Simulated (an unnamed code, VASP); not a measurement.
# Cross-check of BaTiO3 between VASP and the unnamed code, part 3 of 3

Aim: how closely do two programs agree when they are given the same cell, functional and k mesh? The cell is taken from a series of runs on this material, whose earlier steps may have relaxed, scaled, displaced or heated it; both programs get it as it stands.

VASP 6.6.1 and the unnamed code.

So far: Starting point; VASP: zone-centre phonons, PBEsol.

### Step 3. The unnamed code: zone-centre phonons, PBEsol

Level of this step: the unnamed code beside VASP: Kohn-Sham DFT, plane waves, PBEsol (unnamed code).

The unnamed code runs on its PAW soft_1 files.

The same cell, functional and mesh now go to the unnamed code, which takes its cutoff from its data sets.

Contents of input.yaml:

```yaml
crystal:
  lattice:
    - [3.9419831475, 0.0, 0.0]
    - [0.0, 3.9419831475, 0.0]
    - [0.0, 0.0, 3.9919164768]
  atoms:
    - { symbol: O, position: [0.5, 0.5, 0.0223675553] }
    - { symbol: O, position: [0.5, 0.0, 0.5155916473] }
    - { symbol: O, position: [0.0, 0.5, 0.5155916473] }
    - { symbol: Ti, position: [0.5, 0.5, 0.4883249491] }
    - { symbol: Ba, position: [0.0, 0.0, 0.0011242011] }
kpoints:
  mp_grid: { grid: [8, 8, 8] }
hamiltonian:
  xc: pbesol
  pseudopotentials: { kind: paw, paw: { folder: soft_1 }, xc_functional: pbe }
scf:
  occupations: { method: fixed }
output:
  eigenvalues: true
phonons:
  method: dfpt
  dielectric: true
  rigid_motions: translations
```

Started as:

```sh
> dft run input.yaml --threads 4 --pin off --max-ram 16384MiB --backend cpu --events-out ev --progress --plain --runs-dir out
```

Numbers of over 12 decimals in the logs are rounded to 6 here.

The log of the run:

```text
Engine: dft, aarch64-unknown-linux-gnu
Pseudopotentials: kind: paw
Pseudopotential: O, paw, valence charge 6, recommended cutoff 420 eV (normal), soft_1/O.paw
Pseudopotential: Ti, paw, valence charge 12, recommended cutoff 420 eV (normal), soft_1/Ti.paw
Pseudopotential: Ba, paw, valence charge 10, recommended cutoff 420 eV (normal), soft_1/Ba.paw
Functional definition: PBEsol
  exchange = pbesol_x
  correlation = pbesol_c
Crystal: 5 atoms, lattice volume = 62.031 Å³
Basis set: ecut = 420 eV, 1221 PW (Γ), exchange–correlation on 54×54×54 points (8 copies of the dense FFT grid, shifted against one another)
Bands: 25, of which v1, the nominal top of the filled ones, is band 20 counted from 1 (19 counted from 0)
Symmetry: 8 space group operations
k-points: 260 of 512 (irreducible under 1 space group operation, time reversal used)
Non-local potential: O, projectors of the file, l = 0: 2, l = 1: 2, l = 2: 1
Non-local potential: Ti, projectors of the file, l = 0: 3, l = 1: 2, l = 2: 3, l = 3: 1
Non-local potential: Ba, projectors of the file, l = 0: 3, l = 1: 2, l = 2: 2, l = 3: 2
PAW form: soft (Blöchl's): semilocal exchange-correlation on the pseudo side does not see the compensation charge
PAW frozen core: O, regenerated for the run's functional, and the local potential with it (the file was generated under x = pbe(κ = 0.804, μ = 0.219515), c = pbe(β = 0.066725))
PAW frozen core: Ti, regenerated for the run's functional, and the local potential with it (the file was generated under x = pbe(κ = 0.804, μ = 0.219515), c = pbe(β = 0.066725))
PAW frozen core: Ba, regenerated for the run's functional, and the local potential with it (the file was generated under x = pbe(κ = 0.804, μ = 0.219515), c = pbe(β = 0.066725))
PAW one-centre angular grid: O, 110 points (default); XC on 64 Gauss nodes
PAW one-centre angular grid: Ti, 590 points (default); XC on 64 Gauss nodes
PAW one-centre angular grid: Ba, 194 points (default); XC on 64 Gauss nodes
Initial density: superposition of atomic densities (chi_scale 0.1, normalization cell, long waves kept (reshape's long-wave potential 0.00 eV rms))
Initial wavefunctions: pseudopotential atomic-orbital guess
Functional: x = pbesol(κ = 0.804, μ = 0.123457), c = pbesol(β = 0.046)
SCF iter   1: F=—  HF=-10028.039383 eV  |F-HF|=—  |Δ(HF+E_count)|=         —  Δρ=5.54e-2  dr2=1.96e0  ethr=3.10e-3  ⟨swp⟩=4.7  Hψ=25243  notcnv=0  defer=560
preconditioner: auto → Resta (q_TF=auto, 2.536 Å⁻¹)  ε∞=5.2  [insulator: Δε(μ)=2.219 eV  Ē_g=12.944 eV  n_scr=18 (ndim 8)  ℏωp=26.7 eV  f_vac=0.000  ε∞_Penn≈5.2]
SCF iter   2: F=—  HF=-10027.684200 eV  |F-HF|=—  |Δ(HF+E_count)|=   3.55e-1  Δρ=2.33e-2  dr2=4.24e-1  ethr=3.10e-3  ⟨swp⟩=2.7  Hψ=12710  notcnv=0  defer=289
SCF iter   3: F=—  HF=-10027.633812 eV  |F-HF|=—  |Δ(HF+E_count)|=   5.04e-2  Δρ=9.12e-3  dr2=4.92e-2  ethr=1.06e-3  ⟨swp⟩=2.0  Hψ=11159  notcnv=0  defer=526
SCF iter   4: F=—  HF=-10027.636674 eV  |F-HF|=—  |Δ(HF+E_count)|=   2.86e-3  Δρ=9.32e-3  dr2=5.41e-2  ethr=1.23e-4  ⟨swp⟩=2.3  Hψ=12079  notcnv=0  defer=565
SCF iter   5: F=—  HF=-10027.627453 eV  |F-HF|=—  |Δ(HF+E_count)|=   9.22e-3  Δρ=1.38e-3  dr2=8.15e-4  ethr=1.23e-4  ⟨swp⟩=2.0  Hψ=9875  notcnv=0  defer=599
SCF iter   6: F=—  HF=-10027.627917 eV  |F-HF|=—  |Δ(HF+E_count)|=   4.64e-4  Δρ=3.61e-4  dr2=6.63e-5  ethr=2.04e-6  ⟨swp⟩=2.0  Hψ=10608  notcnv=0  defer=772
SCF iter   7: F=—  HF=-10027.627920 eV  |F-HF|=—  |Δ(HF+E_count)|=   3.38e-6  Δρ=1.61e-4  dr2=1.23e-5  ethr=1.66e-7  ⟨swp⟩=2.0  Hψ=9991  notcnv=0  defer=278
SCF iter   8: F=—  HF=-10027.627921 eV  |F-HF|=—  |Δ(HF+E_count)|=   7.47e-7  Δρ=4.95e-5  dr2=1.14e-6  ethr=3.08e-8  ⟨swp⟩=2.1  Hψ=8513  notcnv=0  defer=260
SCF iter   9: F=—  HF=-10027.627921 eV  |F-HF|=—  |Δ(HF+E_count)|=   2.06e-7  Δρ=9.25e-6  dr2=4.59e-8  ethr=2.86e-9  ⟨swp⟩=2.3  Hψ=9346  notcnv=0  defer=260
SCF iter  10: F=—  HF=-10027.627921 eV  |F-HF|=—  |Δ(HF+E_count)|=   2.33e-8  Δρ=1.49e-6  dr2=1.72e-9  ethr=1.15e-10  ⟨swp⟩=2.2  Hψ=9390  notcnv=0  defer=260
SCF iter  11: F=-10027.627921 eV  HF=-10027.627921 eV  |F-HF|=6.73e-11  |Δ(HF+E_count)|=  3.31e-10  Δρ=3.59e-7  dr2=8.82e-11  ethr=1.00e-12  ⟨swp⟩=10.4  Hψ=46107  notcnv=0
SCF 1 converged in 11 iterations: F = -10027.627921 eV  dr2 = 8.82e-11
  greatest PAW one-centre occupation: 0.998 electrons in one spin orbital (limit 2), on the Ti atom at site 3 (counted from 0), in its partial waves of l = 0
DFPT response loops at Γ: preconditioner auto → none (the input reference at scf.mixing.eps_inf says where Resta's filter doesn't serve); β = 0.50; Broyden in place of MSR1
── the response to a field inside a basis, on 8×8×8 k-points: an SCF that follows is theirs, and a resumed run solves both again ──
Bands: 21, of which v1, the nominal top of the filled ones, is band 20 counted from 1 (19 counted from 0)
k-points: 40 of 512 (time reversal used)
Initial density: handed on by an earlier stage of this run
Initial wavefunctions: pseudopotential atomic-orbital guess (no wavefunctions were taken with the density)
Eigensolver: Dense (40 Hₖ)
SCF iter   1: F=—  HF=-10027.619805 eV  |F-HF|=—  |Δ(HF+E_count)|=         —  Δρ=3.26e-4  dr2=1.30e-5  ethr=1.00e-1
preconditioner: auto → Resta (q_TF=auto, 2.536 Å⁻¹)  ε∞=7.1  [insulator: Δε(μ)=2.130 eV  Ē_g=10.770 eV  n_scr=18 (ndim 8)  ℏωp=26.7 eV  f_vac=0.000  ε∞_Penn≈7.1]
SCF iter   2: F=—  HF=-10027.619807 eV  |F-HF|=—  |Δ(HF+E_count)|=   2.12e-6  Δρ=1.50e-4  dr2=6.59e-6  ethr=3.26e-8
SCF iter   3: F=—  HF=-10027.619807 eV  |F-HF|=—  |Δ(HF+E_count)|=   7.57e-7  Δρ=8.22e-5  dr2=1.31e-6  ethr=1.65e-8
SCF iter   4: F=-10027.619808 eV  HF=-10027.619808 eV  |F-HF|=1.51e-8  |Δ(HF+E_count)|=   1.10e-7  Δρ=1.08e-5  dr2=5.60e-8  ethr=3.29e-9
SCF 1 converged in 4 iterations: F = -10027.619808 eV  dr2 = 5.60e-8
DFPT response loops at Γ: mixed as the last ones told, above
SCF converged after 11 iterations
Free energy (F): -10027.627921 eV
Harris-Foulkes:  -10027.627921 eV  (|F-HF|=6.73e-11)
Internal energy: -10027.627921 eV  (E = F + TS)
E sigma→0 (E₀):  -10027.627921 eV
Fermi energy:    10.659503 eV
--- Per-component energies (eV) ---
  E_band       = -125.404794
  E_kinetic    = 947.730510
  E_local      = -2137.583769  (includes V_loc(G=0)·N_el)
  E_nonlocal   = 311.270232
  E_hartree    = 823.101317
  E_xc         = -528.194555
  E_vxc        = -551.102670  (∫ρ·V_xc dr)
  E_paw        = -6595.636428  (= ΣΔE_a)
  E_vpaw       = -341.924158  (= ΣTr[D̂ρ^β])
  E_aug_tail   = 0.002207  (compensation charges beyond the density's cutoff)
  E_ewald      = -2848.714121
  E_core_change = 0.396686  (= ΣΔE_core)
  E_smearing   = -0.000000  (= −TS)
  E_closure    = 0.000000  (closes the sum)
  Σ components = -10027.627921   (vs F -10027.627921, Δ=0.00e0)
--- Band table (eV; the first three rows and the last of 260) ---
  k-point 0: bands = [... 16 lower, 9.3935, 10.3753, 10.4020, 10.4020, 12.5317, 12.7831, 12.7831, 15.0151, ... 1 higher]
  k-point 1: bands = [... 16 lower, 9.2577, 10.0218, 10.3346, 10.3346, 12.5514, 13.0546, 13.0546, 15.0144, ... 1 higher]
  k-point 2: bands = [... 16 lower, 8.9627, 9.3633, 10.1803, 10.1803, 12.5999, 13.6466, 13.6466, 15.0147, ... 1 higher]
  k-point 259: bands = [... 16 lower, 8.2812, 10.5267, 10.5267, 10.6595, 15.1007, 15.1007, 15.1302, 17.3812, ... 1 higher]
--- Phonons (Γ-DFPT): 9 representative perturbations + reference, on 260 of 512 k-points (Σ response iterations 30) ---
  k mesh reduced under 1 symmetry operation, with k and −k counted as one. Each operation leaves every solved perturbation unchanged. A smaller set is not considered because the run solves the response to a homogeneous field
  ASR residual: 2.700e-4 → 0.000e0 eV/Å²; symmetrization residual: 1.408e-5 eV/Å²
  ASR residual per site (eV/Å²): 1.27e-4 5.76e-5 5.76e-5 2.70e-4 7.82e-5
  Γ frequencies (cm⁻¹): -96.53 -96.53 0.00 0.00 0.00 172.86 177.38 177.38 262.21 286.79 287.17 287.17 478.31 478.31 507.94
  ε∞ (high-frequency dielectric tensor):
        6.532602     0.000000     0.000000
        0.000000     6.532602     0.000000
        0.000000     0.000000     6.020223
  softest optical mode at Γ: -96.53 cm⁻¹; the repairs (sum rule, projections) moved no ω² at Γ by more than (2.40 cm⁻¹)²
  Born effective charges Z* (e; rows j = field, columns β = displacement):
    site 0:
        -2.08257   -0.00000   -0.00000
        -0.00000   -2.08257    0.00000
        -0.00000   -0.00000   -5.00691
    site 1:
        -2.15910    0.00000   -0.00000
        -0.00000   -5.66505   -0.00000
        -0.00000   -0.00000   -2.02719
    site 2:
        -5.66505   -0.00000   -0.00000
        -0.00000   -2.15910   -0.00000
        -0.00000   -0.00000   -2.02719
    site 3:
         7.12807    0.00000    0.00000
         0.00000    7.12807    0.00000
         0.00000    0.00000    6.22207
    site 4:
         2.77864    0.00000    0.00000
         0.00000    2.77864    0.00000
         0.00000    0.00000    2.83922
  Z* charge neutrality: 1.094e-4 e pre-enforcement
  solved inside a basis spanned on kpoints, on 8×8×8 k-points, its susceptibility summed on 12×12×12: ε∞ is read to err by 1.9e-2, Z* by 2.7e-2 e (field_mesh: kpoints solves on kpoints); Z* is corrected for what the basis lacks
  optical modes at Γ without the LO–TO term, one row a degenerate level:
      ω (cm⁻¹)  modes    IR ((D/Å)²/amu)
        -96.53      2           156.2060
        172.86      1             7.5114
        177.38      2             4.0244
        262.21      1            49.3525
        286.79      1             0.0000
        287.17      2             0.2269
[...]
optical modes at Γ + LO–TO along q̂ = [1.0000, 0.0000, 0.0000]:
      ω (cm⁻¹)  modes    IR ((D/Å)²/amu)
[...]
optical modes at Γ + LO–TO along q̂ = [0.0000, 1.0000, 0.0000]:
      ω (cm⁻¹)  modes    IR ((D/Å)²/amu)
[...]
optical modes at Γ + LO–TO along q̂ = [0.0000, 0.0000, 1.0000]:
      ω (cm⁻¹)  modes    IR ((D/Å)²/amu)
        -96.53      2           156.2060
        177.38      2             4.0244
        185.47      1             0.0748
        286.79      1             0.0000
        287.17      2             0.2269
        455.84      1             4.2500
        478.31      2             9.6241
        709.16      1            63.6906
```

The job ended after 3 min (4 threads of Arm Neoverse V1, shared host; peak memory 1.9 GiB).

Reading the cycles: dr2 is the Hartree energy of the density residual (eV), the measure of convergence; HF is the Harris–Foulkes estimate of the energy, which meets the free energy F at convergence.

### Step 4. Differences

Known differences besides the potentials themselves: fixed occupations in the unnamed code, narrow Gaussian smearing in VASP; VASP's response is taken on the typed mesh, the unnamed code refines its own for the field response alone; the cutoff is 420 eV in the unnamed code and 600 eV in VASP; the unnamed code makes its cores anew for this functional, VASP keeps those of its PBE data sets. Total energies have different zeros and are not compared.

Compared:

```
                                                   quantity  unnamed  VASP  difference
                                                      ε∞ xx    6.53   6.57     -0.56 %
                                                      ε∞ yy    6.53   6.57     -0.56 %
                                                      ε∞ zz    6.02   6.05     -0.43 %
               Born charge of O1 (mean of the diagonal) (e)   -3.06  -3.06        0.00
              Born charge of Ti4 (mean of the diagonal) (e)    6.83   6.86       -0.04
              Born charge of Ba5 (mean of the diagonal) (e)    2.80   2.78       +0.02
optical mode 1 to 2 (imaginary, printed as negative) (cm⁻¹)   -96.5  -74.3       -22.2
                                      optical mode 3 (cm⁻¹)   172.9  184.6     -6.34 %
                                 optical mode 4 to 5 (cm⁻¹)   177.4  187.6     -5.44 %
                                      optical mode 6 (cm⁻¹)   262.2  272.0     -3.59 %
                                      optical mode 7 (cm⁻¹)   286.8  296.7     -3.35 %
                                 optical mode 8 to 9 (cm⁻¹)   287.2  296.7     -3.23 %
                               optical mode 10 to 11 (cm⁻¹)   478.3  482.8     -0.92 %
                                     optical mode 12 (cm⁻¹)   507.9  514.8     -1.33 %
```

Modes are paired by rising frequency, not by their patterns, so a pair may set unlike modes beside each other; they are those without the splitting of longitudinal modes.

### Step 5. Summary of results

| Quantity | Value |
| --- | --- |
| r.m.s. difference of the optical zone-centre modes, each program's sorted by frequency (zone-centre phonons, PBEsol) | 12 cm⁻¹ |
| difference in optical mode 3 (zone-centre phonons, PBEsol) | -6.3 % |

**Reading.** The r.m.s. difference of the optical zone-centre modes, each program's sorted by frequency is 12 cm⁻¹ (zone-centre phonons, PBEsol). Among the rows given in per cent, the largest difference of the zone-centre phonons, PBEsol pair is in optical mode 3, -6.3 %. What causes the difference of the zone-centre phonons, PBEsol pair stays open here. How closely two codes agree says nothing of how well the functional describes the real material.

[Lines on the potential files, build, host, timing and source positions are cut from VASP's logs without a mark.]

[Logs are printed without paths, hosts, clocks, repeated set-up lines and the standing remarks that a program may print on its own settings, such as how far it seeks lower states.]

[Hosts, paths, dates, database ids (printed as entryN), source tags and the programs' standing remarks are cut or masked in the printed files.]

[VASP runs that did not converge can be left out without a line of their own.]
